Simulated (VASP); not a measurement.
Al2Os (strained database structure): one PBE single-point calculation in two programs

```xyz
3
Lattice="-1.5785 1.5785 4.3800 1.5785 -1.5785 4.3800 1.5785 1.5785 -4.3800" Properties=species:S:1:pos:R:3 pbc="T T T"
Al    0.0000    0.0000    3.0035
Al    0.0000    0.0000    5.7565
Os    0.0000    0.0000    0.0000
```

Datasets and cutoffs are each program's own. VASP's cell holds 14 valence electrons and the unnamed code's 22. The unnamed code's stress includes a Pulay correction; VASP's doesn't.

Cutoffs: 520 eV in VASP, 420 eV in the unnamed code. k meshes: 12×12×12 and 12×12×12.

|  | VASP | unnamed code |
| --- | --- | --- |
| gap between bands v and c | 0.34 eV | 0.35 eV |
| least direct gap | 1.22 eV | 1.24 eV |
| pressure | -4.9 GPa | -4.8 GPa |
| largest force | 0.11 eV/Å | 0.11 eV/Å |

Band v is the last that the valence electrons fill when counted band by band, and c is the next. Levels in eV from the top of v, the unnamed code:

| point | v−1 | v | c | c+1 |
| --- | --- | --- | --- | --- |
| Γ | -1.83 | -0.60 | 2.23 | 4.67 |
| X | -1.39 | -0.73 | 0.95 | 1.95 |
| P | -1.87 | -0.58 | 0.95 | 1.36 |
| N | -2.51 | -1.17 | 1.07 | 2.61 |
| M | -1.38 | -0.57 | 3.03 | 3.03 |
| S | -2.44 | -1.15 | 0.69 | 2.67 |
| S_0 | -2.44 | -1.15 | 0.69 | 2.67 |
| R | -1.42 | -1.27 | 0.72 | 2.08 |

VASP:

```
point    v−1      v     c   c+1
    Γ  -1.83  -0.61  2.22  4.74
    X  -1.39  -0.73  0.93  1.94
    P  -1.87  -0.58  0.93  1.37
    N  -2.52  -1.18  1.05  2.60
    M  -1.39  -0.59  3.05  3.05
    S  -2.45  -1.15  0.68  2.70
  S_0  -2.45  -1.15  0.68  2.70
    R  -1.42  -1.27  0.71  2.07
```

Forces (eV/Å), VASP:

```json
{"atom": "Al", "Fx": "0.000", "Fy": "0.000", "Fz": "-0.110"}
{"atom": "Al", "Fx": "0.000", "Fy": "0.000", "Fz": "0.110"}
{"atom": "Os", "Fx": "0.000", "Fy": "0.000", "Fz": "0.000"}
```

unnamed code:

| atom | Fx | Fy | Fz |
| --- | --- | --- | --- |
| Al | 0.000 | 0.000 | -0.109 |
| Al | 0.000 | 0.000 | 0.109 |
| Os | 0.000 | 0.000 | 0.000 |

Time and hardware: the PBE single point behind this (3 atoms in its input) took 2.6 min of wall time on one MPI rank of Intel Xeon Platinum 8488C. Launch command: `mpirun -np 1 vasp_std`. The host was shared, so the time is rough.
